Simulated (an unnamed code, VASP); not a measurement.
**MoS2 in two plane-wave programs**

Wanted: the spread between two codes on one cell, functional and k mesh. The cell is taken from a series of runs on this material, whose earlier steps may have relaxed, scaled, displaced or heated it; both programs get it as it stands.

Calculated with the unnamed code; plane waves, with VASP 6.6.1 beside it; HSE06 with D3(BJ).

## 1. The starting structure

Symmetry: P6_3/mmc, No. 194, hexagonal system. The conventional cell has a = 3.169 Å, b = 3.169 Å, c = 12.324 Å, α = 90.00°, β = 90.00°, γ = 120.00°. Nearest to Mo lie 6 S at 2.41 Å. S has 3 Mo at 2.41 Å nearest. Farther neighbours and most contacts between anions are not listed.

As a file:

```cif
data_structure
_symmetry_space_group_name_H-M 'P6_3/mmc'
_symmetry_Int_Tables_number 194
_cell_length_a 3.1690
_cell_length_b 3.1690
_cell_length_c 12.3240
_cell_angle_alpha 90.000
_cell_angle_beta 90.000
_cell_angle_gamma 120.000
_cell_volume 107.18
loop_
_atom_site_label
_atom_site_type_symbol
_atom_site_symmetry_multiplicity
_atom_site_Wyckoff_symbol
_atom_site_fract_x
_atom_site_fract_y
_atom_site_fract_z
_atom_site_occupancy
Mo1 Mo 2 c 0.33333 0.66667 0.25000 1
S1 S 4 f 0.33333 0.66667 0.62300 1
```

## 2. VASP: single point, HSE06 with D3(BJ)

A single point takes one fixed geometry, so differences don't come from the geometry; what else differs is listed under the comparison.

Lines of VASP's logs that name or quote its potential files are left out.

The run reads the wave functions of an earlier VASP run, which isn't shown here.

The input, INCAR:

```
SYSTEM = MoS2
PREC = Accurate
ENCUT = 400
EDIFF = 1E-06
NELM = 100
ISMEAR = 0
SIGMA = 0.01
LREAL = .FALSE.
ALGO = Normal
LHFCALC = .TRUE.
AEXX = 0.25
GGA = PE
HFSCREEN = 0.208
IVDW = 12
VDW_S6 = 1
VDW_S8 = 2.31
VDW_A1 = 0.383
VDW_A2 = 5.685
LASPH = .TRUE.
NBANDS = 32
PRECFOCK = Fast
LORBIT = 11
LWAVE = .FALSE.
LCHARG = .FALSE.
KPAR = 4
NCORE = 2
ISIF = 2
```

The input, POSCAR:

```
MoS2
1.0
    3.1690000000      0.0000000000      0.0000000000
   -1.5845000000      2.7444345046      0.0000000000
    0.0000000000      0.0000000000     12.3240000000
Mo S
2 4
Direct
    0.3333333333      0.6666666667      0.2500000000
    0.6666666667      0.3333333333      0.7500000000
    0.3333333333      0.6666666667      0.6230000000
    0.6666666667      0.3333333333      0.1230000000
    0.3333333333      0.6666666667      0.8770000000
    0.6666666667      0.3333333333      0.3770000000
```

The input, KPOINTS:

```
Automatic mesh
0
Gamma
4 4 2
0 0 0
```

The projector-augmented-wave data sets are Mo_sv and S (PBE family, release 64).

Launch:

```
$ mpirun -np 8 vasp_std
```

Numbers of over 12 decimals in the logs are rounded to 6 here.

Log:

```text
[banner, memory and clock lines left out]
running    8 mpi-ranks, on    1 nodes
 distrk:  each k-point on    2 cores,    4 groups
 distr:  one band on    2 cores,    1 groups

 POSCAR found type information on POSCAR MoS
 POSCAR found :  2 types and       6 ions
 LDA part: xc-table for (Slater+PW92), standard interpolation
 found WAVECAR, reading the header
 POSCAR, INCAR and KPOINTS ok, starting setup
 FFT: planning ... GRIDC
 FFT: planning ... GRID_SOFT
 FFT: planning ... GRID
 reading WAVECAR
 the WAVECAR file was read successfully
 initial charge from wavefunction
 entering main loop
       N       E                     dE             d eps       ncg     rms          rms(c)
DAV:   1    -0.524083601809E+02   -0.52408E+02   -0.12012E+00   520   0.662E+00    0.366E+00
DAV:   2    -0.523681681613E+02    0.40192E-01   -0.16582E-01   520   0.321E+00    0.207E+00
DAV:   3    -0.523737364326E+02   -0.55683E-02   -0.28482E-02   544   0.936E-01    0.916E-01
DAV:   4    -0.523702986565E+02    0.34378E-02   -0.68421E-03   552   0.538E-01    0.435E-01
DAV:   5    -0.523707088771E+02   -0.41022E-03   -0.26847E-03   592   0.223E-01    0.245E-01
DAV:   6    -0.523705505553E+02    0.15832E-03   -0.49234E-04   544   0.163E-01    0.154E-01
DAV:   7    -0.523705755256E+02   -0.24970E-04   -0.87850E-05   616   0.460E-02    0.754E-02
DAV:   8    -0.523705661127E+02    0.94129E-05   -0.29183E-05   560   0.393E-02    0.352E-02
DAV:   9    -0.523705687882E+02   -0.26754E-05   -0.57964E-06   528   0.113E-02    0.202E-02
DAV:  10    -0.523705690674E+02   -0.27925E-06   -0.13907E-06   384   0.856E-03
   1 F= -.55324143E+02 E0= -.55324143E+02  d E =-.180298-169
```

OUTCAR, selected parts (step 2):

```text
ion  position               nearest neighbor table
   1  0.333  0.667  0.250-   4 2.41   6 2.41   4 2.41   6 2.41   4 2.41   6 2.41
   2  0.667  0.333  0.750-   3 2.41   5 2.41   3 2.41   5 2.41   3 2.41   5 2.41
   3  0.333  0.667  0.623-   2 2.41   2 2.41   2 2.41
   4  0.667  0.333  0.123-   1 2.41   1 2.41   1 2.41
   5  0.333  0.667  0.877-   2 2.41   2 2.41   2 2.41
   6  0.667  0.333  0.377-   1 2.41   1 2.41   1 2.41

  LATTYP: Found a hexagonal cell.
 ALAT       =     3.1690000000
 C/A-ratio  =     3.8889239508

 Subroutine GETGRP returns: Found 24 space group operations
 (whereof 12 operations were pure point group operations)

The static configuration has the point symmetry D_3d.
 The point group associated with its full space group is D_6h.

 Found      8 irreducible k-points:

   k-points           NKPTS =      8   k-points in BZ     NKDIM =     32   number of bands    NBANDS=     32

   dimension x,y,z NGX =    24 NGY =   24 NGZ =   80
   dimension x,y,z NGXF=    48 NGYF=   48 NGZF=  160

   ENCUT  =  400.0 eV  29.40 Ry    5.42 a.u.   5.17  5.17 20.10*2*pi/ulx,y,z

   NELECT =      52.0000    total number of electrons

 k-points in reciprocal lattice and weights: Automatic mesh
   0.00000000  0.00000000  0.00000000       0.031
   0.25000000  0.00000000  0.00000000       0.188
   0.50000000  0.00000000  0.00000000       0.094
   0.25000000  0.25000000  0.00000000       0.188
   0.00000000  0.00000000  0.50000000       0.031
   0.25000000  0.00000000  0.50000000       0.188
   0.50000000  0.00000000  0.50000000       0.094
   0.25000000  0.25000000  0.50000000       0.188

  exchange ACFDT corr.  =         0.00000000  see jH, gK, PRB 81, 115126

 average (electrostatic) potential at core
       1 -69.5771       2 -69.5771       3 -80.9739       4 -80.9739       5 -80.9739
       6 -80.9739

 E-fermi :   7.3025

 k-point     1 :       0.0000    0.0000    0.0000
  band No.  band energies     occupation
    ...
     22       4.7935      2.00000
     23       4.7935      2.00000
     24       5.6814      2.00000
     25       5.8721      2.00000
     26       7.1070      2.00000
     27       9.9353      0.00000
     28       9.9353      0.00000
     29       9.9654      0.00000
     30       9.9654      0.00000
     31      10.0766      0.00000
    ...

 k-point     2 :       0.2500    0.0000    0.0000
  band No.  band energies     occupation
    ...
     22       4.4052      2.00000
     23       4.4919      2.00000
     24       5.2306      2.00000
     25       5.4730      2.00000
     26       5.5964      2.00000
     27       8.9238      0.00000
     28       9.3318      0.00000
     29       9.5653      0.00000
     30       9.8102      0.00000
     31       9.9507      0.00000
    ...

 k-point     3 :       0.5000    0.0000    0.0000
  band No.  band energies     occupation
    ...
     22       4.2575      2.00000
     23       5.1515      2.00000
     24       5.3661      2.00000
     25       5.5259      2.00000
     26       5.6710      2.00000
     27       9.3757      0.00000
     28       9.4279      0.00000
     29       9.7967      0.00000
     30      10.0837      0.00000
     31      10.8173      0.00000
    ...

 Edisp (eV)   -2.95357

  Total      -5.57754    -5.57754    -5.53379     0.00000     0.00000     0.00000
  in kB     -83.37325   -83.37325   -82.71922     0.00000     0.00000     0.00000
  external pressure =      -83.16 kB  Pullay stress =        0.00 kB

  energy-cutoff  :      400.00
  volume of cell :      107.18
      direct lattice vectors                 reciprocal lattice vectors
     3.169000000  0.000000000  0.000000000     0.315556958  0.182186895  0.000000000
    -1.584500000  2.744434505  0.000000000     0.000000000  0.364373789  0.000000000
     0.000000000  0.000000000 12.324000000     0.000000000  0.000000000  0.081142486

 POSITION                                       TOTAL-FORCE (eV/Angst)
 -----------------------------------------------------------------------------------
     -0.00000      1.82962      3.08100        -0.000000     -0.000000     -0.000000
      1.58450      0.91481      9.24300         0.000000     -0.000000     -0.000000
     -0.00000      1.82962      7.67785         0.000000     -0.000000      0.654407
      1.58450      0.91481      1.51585        -0.000000      0.000000      0.654407
     -0.00000      1.82962     10.80815         0.000000     -0.000000     -0.654407
      1.58450      0.91481      4.64615        -0.000000      0.000000     -0.654407
 -----------------------------------------------------------------------------------
    total drift:                                0.000014      0.000009     -0.000008

  FREE ENERGIE OF THE ION-ELECTRON SYSTEM (eV)
  ---------------------------------------------------
  free  energy   TOTEN  =       -55.3241425044 eV

  energy  without entropy=      -55.3241425044  energy(sigma->0) =      -55.32414250

 total charge
# of ion       s       p       d       tot
------------------------------------------
    1        2.292   6.228   3.890  12.410
    2        2.292   6.228   3.890  12.410
    3        1.360   2.343   0.000   3.704
    4        1.360   2.343   0.000   3.704
    5        1.360   2.343   0.000   3.704
    6        1.360   2.343   0.000   3.704
--------------------------------------------------
tot         10.025  21.829   7.780  39.634

[... 3 further parts left out ...]
```

This run has no spin polarisation, so a moment on Mo, if there is one, isn't seen.

## 3. The unnamed code: single point, HSE06 with D3(BJ)

The unnamed code runs on its default PAW (the set named soft_2) files.

The same cell, functional and mesh now go to the unnamed code.

The input, input.yaml:

```yaml
crystal:
  lattice:
    - [3.169, 0.0, 0.0]
    - [-1.5845, 2.7444345046, 0.0]
    - [0.0, 0.0, 12.324]
  atoms:
    - { symbol: Mo, position: [0.3333333333, 0.6666666667, 0.25] }
    - { symbol: Mo, position: [0.6666666667, 0.3333333333, 0.75] }
    - { symbol: S, position: [0.3333333333, 0.6666666667, 0.623] }
    - { symbol: S, position: [0.6666666667, 0.3333333333, 0.123] }
    - { symbol: S, position: [0.3333333333, 0.6666666667, 0.877] }
    - { symbol: S, position: [0.6666666667, 0.3333333333, 0.377] }
kpoints:
  mp_grid: { grid: [4, 4, 2] }
hamiltonian:
  xc: hse06
  dispersion: d3bj
scf:
  occupations: { method: fixed }
  n_extra_bands: 6
  lower_state_search: "off"
  convergence: { dr2_threshold: 1.0e-09 }
output:
  eigenvalues: true
basis:
  ecutwfc: 650
```

Launch:

```
$ dft run input.yaml --threads 20 --pin off --max-ram 73728MiB --backend cpu --events-out ev --progress --plain --runs-dir out
```

Log:

```text
scf.n_extra_bands = 6 over 26 filled bands (N_el = 52.0): the run solves 32 bands
Engine: dft, aarch64-unknown-linux-gnu
Pseudopotentials: kind: paw
Pseudopotential: Mo, paw, valence charge 14, recommended cutoff 420 eV (normal), Mo.paw
Pseudopotential: S, paw, valence charge 6, recommended cutoff 420 eV (normal), S.paw
Functional definition: HSE06
  parameter a = 0.25
  parameter omega = 0.11/bohr
  exchange = pbe_x - a*pbe_x_sr(omega) + a*exact_x_sr(omega)
  correlation = pbe_c
davidson cushion auto → on  (no smearing: the cushion is to keep the highest requested band from converging to the state above it; pin scf.eigensolver.cushion to override)
Crystal: 6 atoms, lattice volume = 107.183 Å³
Basis set: ecut = 650 eV, 4071 PW (Γ)
Bands: 32, of which v1, the nominal top of the filled ones, is band 26 counted from 1 (25 counted from 0)
Symmetry: 24 space group operations
Space group: P63/mmc (ITA 194), of the structure as read, at distance tolerance 4.8e-5 Å
k-points: 8 of 32
Non-local potential: Mo, projectors of the file, l = 0: 3, l = 1: 2, l = 2: 2, l = 3: 1
Non-local potential: S, projectors of the file, l = 0: 2, l = 1: 2, l = 2: 2
PAW form: soft (Blöchl's): semilocal exchange-correlation on the pseudo side does not see the compensation charge
PAW frozen core: Mo, regenerated for the run's functional, and the local potential with it (the file was generated under x = pbe(κ = 0.804, μ = 0.219515), c = pbe(β = 0.066725))
PAW frozen core: S, regenerated for the run's functional, and the local potential with it (the file was generated under x = pbe(κ = 0.804, μ = 0.219515), c = pbe(β = 0.066725))
PAW one-centre angular grid: Mo, 590 points (default); XC on 64 Gauss nodes
PAW one-centre angular grid: S, 110 points (default); XC on 64 Gauss nodes
Initial density: superposition of atomic densities (neutral atoms: chi_scale 0, normalization atom), corrected by the library's trained network
Initial wavefunctions: pseudopotential atomic-orbital guess
Functional: x = pbe(κ = 0.804, μ = 0.219515), c = pbe(β = 0.066725), warm-up for x = pbe(κ = 0.804, μ = 0.219515) + 0.25 (exact − pbe) at short range (hse, ω = 0.207870 Å⁻¹), c = pbe(β = 0.066725); HSE06 as pw.x's `hse` composes it (authors' and Libxc's form: `xc: wpbeh`)
SCF iter   1: F=—  HF=-13528.595116 eV  |F-HF|=—  |Δ(HF+E_count)|=         —  Δρ=5.70e-3  dr2=8.20e-3  ethr=1.77e-3  ⟨swp⟩=6.1  Hψ=1113  notcnv=0
preconditioner: auto → none  [insulator: Δε(μ)=1.209 eV  Ē_g=7.775 eV  n_scr=26 (ndim 8)  ℏωp=21.5 eV  f_vac=0.016]
SCF iter   2: F=—  HF=-13528.604781 eV  |F-HF|=—  |Δ(HF+E_count)|=   9.67e-3  Δρ=2.91e-3  dr2=2.19e-3  ethr=1.58e-5  ⟨swp⟩=4.4  Hψ=824  notcnv=0
SCF iter   3: F=—  HF=-13528.610152 eV  |F-HF|=—  |Δ(HF+E_count)|=   5.37e-3  Δρ=1.93e-3  dr2=1.04e-2  ethr=4.21e-6  ⟨swp⟩=4.0  Hψ=820  notcnv=0  recentre
SCF iter   4: F=—  HF=-13528.608772 eV  |F-HF|=—  |Δ(HF+E_count)|=   1.38e-3  Δρ=4.21e-4  dr2=5.00e-4  ethr=4.21e-6  ⟨swp⟩=3.9  Hψ=711  notcnv=0
iter 5 solved again at ethr=1.37e-8 eV; its pass at ethr=9.61e-7 eV (dr2=7.14e-6 eV) is discarded
SCF iter   5: F=-13528.608738 eV  HF=-13528.608734 eV  |F-HF|=3.65e-6  |Δ(HF+E_count)|=   3.77e-5  Δρ=1.11e-4  dr2=6.08e-6  ethr=1.37e-8  ⟨swp⟩=4.0  Hψ=1326  notcnv=0
eigensolver tolerance schedule: the retry pair's looser diagonalisation over-reported the residual by 0.18 of it (diagonalisation noise at 0.18 of the residual, at the tolerance the schedule requests for it); recorded, not acted on — ethr = c·dr2/N_el stays at c = 1.0e-1
SCF 1 stopped early in 5 iterations: F = -13528.608738 eV  dr2 = 6.08e-6
  greatest PAW one-centre occupation: 0.998 electrons in one spin orbital (limit 2), on the Mo atom at site 1 (counted from 0), in its partial waves of l = 0
Initial density: handed on by an earlier stage of this run
Initial wavefunctions: those handed on with the density
Functional: x = pbe(κ = 0.804, μ = 0.219515) + 0.25 (exact − pbe) at short range (hse, ω = 0.207870 Å⁻¹), c = pbe(β = 0.066725); HSE06 as pw.x's `hse` composes it (authors' and Libxc's form: `xc: wpbeh`)
Exchange kernel: α = 0.2500, screened, ω = 0.2079 Å⁻¹, Wigner–Seitz truncation, v(0) = 1001.8522 eV·Å³, q-mesh 4×4×2, nearest image of the exchange supercell L = 12.68 Å, pair-density grid 20×20×72, without the augmentation charges, whose exchange is taken in its separable form by FFT convolution over the k-point mesh (sized by the pseudopotential files, 24×24×108 at the most), smooth part of the exact exchange by density-matrix convolution
Frozen-core exchange: fock
SCF iter   1: F=—  HF=-13534.679198 eV  |F-HF|=—  |Δ(HF+E_count)|=         —  Δρ=1.13e-2  dr2=2.70e-1  ethr=1.17e-7  ⟨swp⟩=7.2  Hψ=1515  notcnv=0
preconditioner: auto → none  [insulator: Δε(μ)=1.756 eV  Ē_g=9.236 eV  n_scr=26 (ndim 8)  ℏωp=21.5 eV  f_vac=0.015]
SCF iter   2: F=—  HF=-13534.727346 eV  |F-HF|=—  |Δ(HF+E_count)|=   4.81e-2  Δρ=1.33e-2  dr2=6.30e-1  ethr=1.17e-7  ⟨swp⟩=7.0  Hψ=1471  notcnv=0  recentre
SCF iter   3: F=—  HF=-13534.626766 eV  |F-HF|=—  |Δ(HF+E_count)|=   1.01e-1  Δρ=3.54e-3  dr2=1.90e-2  ethr=1.17e-7  ⟨swp⟩=6.6  Hψ=1364  notcnv=0
SCF iter   4: F=—  HF=-13534.639199 eV  |F-HF|=—  |Δ(HF+E_count)|=   1.24e-2  Δρ=1.92e-3  dr2=5.40e-3  ethr=1.17e-7  ⟨swp⟩=5.0  Hψ=1104  notcnv=0
[...]
SCF iter   7: F=-13534.638730 eV  HF=-13534.638730 eV  |F-HF|=1.10e-7  |Δ(HF+E_count)|=   4.68e-5  Δρ=2.82e-5  dr2=7.39e-6  ethr=1.17e-7  ⟨swp⟩=3.6  Hψ=700  notcnv=0
SCF 2 stopped early in 7 iterations: F = -13534.638730 eV  dr2 = 7.39e-6
hybrid outer 1: dexx = +2.078e-2 eV, tail = 1.93e-5 eV
Exchange kernel: α = 0.2500, screened, ω = 0.2079 Å⁻¹, Wigner–Seitz truncation, v(0) = 1001.8522 eV·Å³, q-mesh 4×4×2, nearest image of the exchange supercell L = 12.68 Å, pair-density grid 20×20×72, without the augmentation charges, whose exchange is taken in its separable form by FFT convolution over the k-point mesh (sized by the pseudopotential files, 24×24×108 at the most), smooth part of the exact exchange by density-matrix convolution
Frozen-core exchange: fock
SCF iter   1: F=—  HF=-13534.638752 eV  |F-HF|=—  |Δ(HF+E_count)|=         —  Δρ=4.62e-5  dr2=8.83e-7  ethr=1.85e-7  ⟨swp⟩=3.0  Hψ=628  notcnv=0
preconditioner: auto → none  [insulator: Δε(μ)=1.763 eV  Ē_g=9.128 eV  n_scr=26 (ndim 8)  ℏωp=21.5 eV  f_vac=0.016]
iter 2 solved again at ethr=6.86e-11 eV; its pass at ethr=1.30e-9 eV (dr2=3.57e-8 eV) is discarded
SCF iter   2: F=—  HF=-13534.638752 eV  |F-HF|=—  |Δ(HF+E_count)|=   1.75e-7  Δρ=1.39e-5  dr2=2.04e-7  ethr=6.86e-11  ⟨swp⟩=2.8  Hψ=1323  notcnv=0
SCF iter   3: F=—  HF=-13534.638753 eV  |F-HF|=—  |Δ(HF+E_count)|=   1.50e-6  Δρ=9.93e-6  dr2=8.94e-8  ethr=6.79e-11  ⟨swp⟩=4.5  Hψ=892  notcnv=0
SCF iter   4: F=—  HF=-13534.638753 eV  |F-HF|=—  |Δ(HF+E_count)|=   2.26e-8  Δρ=1.00e-6  dr2=2.67e-8  ethr=6.79e-11  ⟨swp⟩=3.0  Hψ=717  notcnv=0
SCF iter   5: F=—  HF=-13534.638753 eV  |F-HF|=—  |Δ(HF+E_count)|=   1.31e-7  Δρ=3.37e-6  dr2=1.07e-8  ethr=1.55e-12 (applied; sched 1.00e-12)  ⟨swp⟩=5.1  Hψ=1001  notcnv=0
SCF iter   6: F=—  HF=-13534.638753 eV  |F-HF|=—  |Δ(HF+E_count)|=   2.43e-9  Δρ=1.42e-7  dr2=3.05e-9  ethr=1.35e-12 (applied; sched 1.00e-12)  ⟨swp⟩=3.8  Hψ=860  notcnv=0
SCF iter   7: F=—  HF=-13534.638753 eV  |F-HF|=—  |Δ(HF+E_count)|=   1.31e-8  Δρ=1.13e-6  dr2=1.30e-9  ethr=1.38e-12 (applied; sched 1.00e-12)  ⟨swp⟩=4.8  Hψ=853  notcnv=0
SCF iter   8: F=-13534.638753 eV  HF=-13534.638753 eV  |F-HF|=1.82e-12  |Δ(HF+E_count)|=  2.76e-10  Δρ=1.79e-8  dr2=3.09e-10  ethr=1.11e-12 (applied; sched 1.00e-12)  ⟨swp⟩=3.0  Hψ=670  notcnv=0
SCF 3 converged in 8 iterations: F = -13534.638753 eV  dr2 = 3.09e-10
hybrid outer 2: dexx = +2.426e-6 eV, tail = 7.63e-9 eV, Δε = 1.52e-3 eV (about 2.92e-5 eV left of the loop's levels)
hybrid SCF converged: 2 outer / 15 inner (+5 warm-up), last move |dexx| = 2.43e-6 eV, tail = 7.63e-9 eV
Stability not checked: this state was not tested for a lower state beside it, because the functional holds exact exchange (a hybrid, or Hartree-Fock), whose exchange loop this test does not read (fock_operator; see scf.lower_state_search)
Free energy (F): -13534.638754 eV
Frozen-core exchange: fock
Harris-Foulkes:  -13534.638754 eV  (|F-HF|=1.82e-12)
Internal energy: -13534.638754 eV  (E = F + TS)
E sigma→0 (E₀):  -13534.638754 eV
Fermi energy:    10.530097 eV
--- Per-component energies (eV) ---
  E_band       = -403.021908
  E_kinetic    = 1307.122615
  E_local      = -3905.617152  (includes V_loc(G=0)·N_el)
  E_nonlocal   = 394.053435
  E_hartree    = 1498.703490
  E_xc         = -606.998893
  E_vxc        = -646.356540  (∫ρ·V_xc dr)
  E_exx        = -128.761272  (= α·E_x^exact, valence–valence)
  E_paw        = -8827.718477  (= ΣΔE_a)
  E_vpaw       = -292.108936  (= ΣTr[D̂ρ^β])
  E_aug_tail   = -0.000004  (compensation charges beyond the density's cutoff)
  E_ewald      = -3261.216446
  E_disp       = -2.954165  (pairwise vdW)
  E_core_change = -1.251883  (= ΣΔE_core)
  E_smearing   = -0.000000  (= −TS)
  E_closure    = -0.000000  (closes the sum)
  Σ components = -13534.638754   (vs F -13534.638754, Δ=0.00e0)
--- Band table (eV; the first three rows and the last of 8) ---
  k-point 0: bands = [... 22 lower, 8.1980, 9.1009, 9.2838, 10.5301, 13.3452, 13.3452, 13.3751, 13.3751, ... 2 higher]
  k-point 1: bands = [... 22 lower, 8.1711, 8.1711, 10.2204, 10.2204, 13.3489, 13.3489, 13.3489, 13.3489, ... 2 higher]
  k-point 2: bands = [... 22 lower, 7.9096, 8.6571, 8.8855, 9.0089, 12.3320, 12.7407, 12.9736, 13.2203, ... 2 higher]
  k-point 7: bands = [... 22 lower, 7.8185, 7.8185, 9.2504, 9.2504, 12.5662, 12.5662, 13.3257, 13.3257, ... 2 higher]
```

Wall time 23 s (20 threads of Arm Neoverse V2, overloaded host); peak memory 2.5 GiB.

Reading the cycles: dr2 is the Hartree energy of the density residual (eV), the measure of convergence; HF is the Harris–Foulkes estimate of the energy, which meets the free energy F at convergence.

## 4. Comparison

Known differences besides the potentials themselves: exact exchange at q = 0 is treated differently, which shows on coarse meshes; VASP keeps PBE cores, the unnamed code makes them for the functional; fixed occupations in the unnamed code, narrow Gaussian smearing in VASP; the cutoff is 650 eV in the unnamed code and 400 eV in VASP; VASP takes a coarser grid for exact exchange (PRECFOCK = Fast). Total energies have different zeros and are not compared.

The two programs side by side:

| quantity | unnamed code | VASP | difference |
| --- | --- | --- | --- |
| gap on the k mesh (eV) | 1.763 | 1.784 | -0.020 |

A gap on the mesh is an upper bound, since the band edges may lie between its points.

## 5. Results

- difference in gap on the k mesh (single point, HSE06 with D3(BJ)): -0.020 eV

In words: The difference in gap on the k mesh is -0.020 eV (single point, HSE06 with D3(BJ)), within the 0.08 eV picked in this series as the mark of a large difference. Such differences can come from data sets, numerical settings and the points named under the comparisons, not from the functional's error against experiment.

[Lines on the potential files, build, host, timing and source positions are cut from VASP's logs without a mark.]

[Logs are printed without paths, hosts, clocks, repeated set-up lines and the standing remarks that a program may print on its own settings, such as how far it seeks lower states.]

[Hosts, paths, dates, database ids (printed as entryN), source tags and the programs' standing remarks are cut or masked in the printed files.]

[VASP runs that did not converge can be left out without a line of their own.]
